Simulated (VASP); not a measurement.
A run of VASP 6.6.1:

Contents of INCAR:

```
SYSTEM = SbAs
PREC = Accurate
ENCUT = 520
EDIFF = 1E-6
ISMEAR = -5
SIGMA = 0.05
LREAL = .FALSE.
LASPH = .TRUE.
NELM = 60
ALGO = Normal
ISIF = 2
LWAVE = .FALSE.
LCHARG = .FALSE.
METAGGA = SCAN
LMIXTAU = .TRUE.
LUSE_VDW = .TRUE.
IVDW_NL = 2
BPARAM = 15.7
CPARAM = 0.0093
LORBIT = 11
NBANDS = 12
NEDOS = 2001
```

The input KPOINTS:

```
Automatic mesh
0
G
  8 8 8
  0 0 0
```

The input POSCAR:

```
SbAs
1.0
    2.0127500000      1.1620617543      3.6123333333
   -2.0127500000      1.1620617543      3.6123333333
    0.0000000000     -2.3241235086      3.6123333333
Sb As
1 1
Cartesian
    0.0295411317     -0.1187754940      5.4475070366
    0.0431131050     -0.0224928673      0.0322509120
```

Potentials or basis: VASP PAW PBE potentials, release 64 (Sb, As).

Launch:

```console
$ cat potpaw_PBE.64/Sb/POTCAR potpaw_PBE.64/As/POTCAR > POTCAR
$ mpirun -np 1 vasp_std > vasp.out
```

Hardware: 1 thread of Intel(R) Xeon(R) 6975P-C (Granite Rapids), with other jobs on the host.

Q: How long does it take, and how much memory?

A: Wall time 4.8 min on 1 thread of Intel(R) Xeon(R) 6975P-C (Granite Rapids), with other jobs on the host, peak memory 0.45 GiB. Counts: scf iterations 22, k points 260.
